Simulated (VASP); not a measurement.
Set up this calculation in VASP 6.6.1, as the native input.

* Task: single point
* Functional: PBE
* Potentials or basis: VASP PAW PBE potentials, release 64 (Pd, Sb)
* Cutoff: 520 eV
* k mesh: 2 × 2 × 2
* Occupations: fermi-dirac, width 0.1 eV
* Spin: no spin polarisation
* Dipole correction: no
* Further INCAR settings: ALGO = Fast; EDIFF = 1e-06; NBANDS = 48

The structure of Sb7Pd4 (a cell with a defect) lies in POSCAR:

```
Sb7Pd4
1.0
    6.5316310000      0.0000000000      0.0000000000
    0.0000000000      6.5316310000      0.0000000000
    0.0000000000      0.0000000000      6.5316310000
Pd Sb
4 7
Direct
   -0.0250647962     -0.0079773337      0.0054724463
    0.5054524666     -0.0076774086      0.4751683002
    0.5051696889      0.5225921366      0.0057873753
    0.0071181302      0.4903643516      0.5074620719
    0.3765298438      0.3660199114      0.3665096819
    0.1315008457      0.6312894896      0.8767912639
    0.8661332828      0.1209581497      0.6318187601
    0.6340416352      0.6276957471      0.6278832959
    0.8697899499      0.3698687204      0.1344068580
    0.1275540520      0.8634432962      0.3701710951
    0.5222433723     -0.0248622434      1.0226614149
```

The input as run:

INCAR

```
PREC = Accurate ; ENCUT = 520
EDIFF = 1E-6 ; ISMEAR = -1
SIGMA = 0.1 ; LREAL = F
LASPH = T ; NELM = 100
ALGO = Fast ; ISIF = 2
LWAVE = F ; LCHARG = T
GGA = PE ; LELF = T
LVHAR = T ; NBANDS = 48
```

KPOINTS

```
regular mesh
0
Gamma
  2 2 2
```

Potentials or basis: VASP PAW PBE potentials, release 64 (Pd, Sb).

Launch:

```sh
$ cat potpaw_PBE.64/Pd/POTCAR potpaw_PBE.64/Sb/POTCAR > POTCAR
$ mpirun -np 1 vasp_std > vasp.out
```

It gave:

```json
{"Pressure": "-1.9 GPa", "Largest force": "0.259 eV/Å", "Band gap on the k mesh": "none (metal or under the smearing width)"}
```

Caveat: the k mesh is coarse (spacing up to 0.48 Å⁻¹), so the values aren't converged.

Run time: 2.2 min on 1 thread of Intel(R) Xeon(R) Platinum 8488C (Sapphire Rapids), on a shared host, peak memory 0.38 GiB.
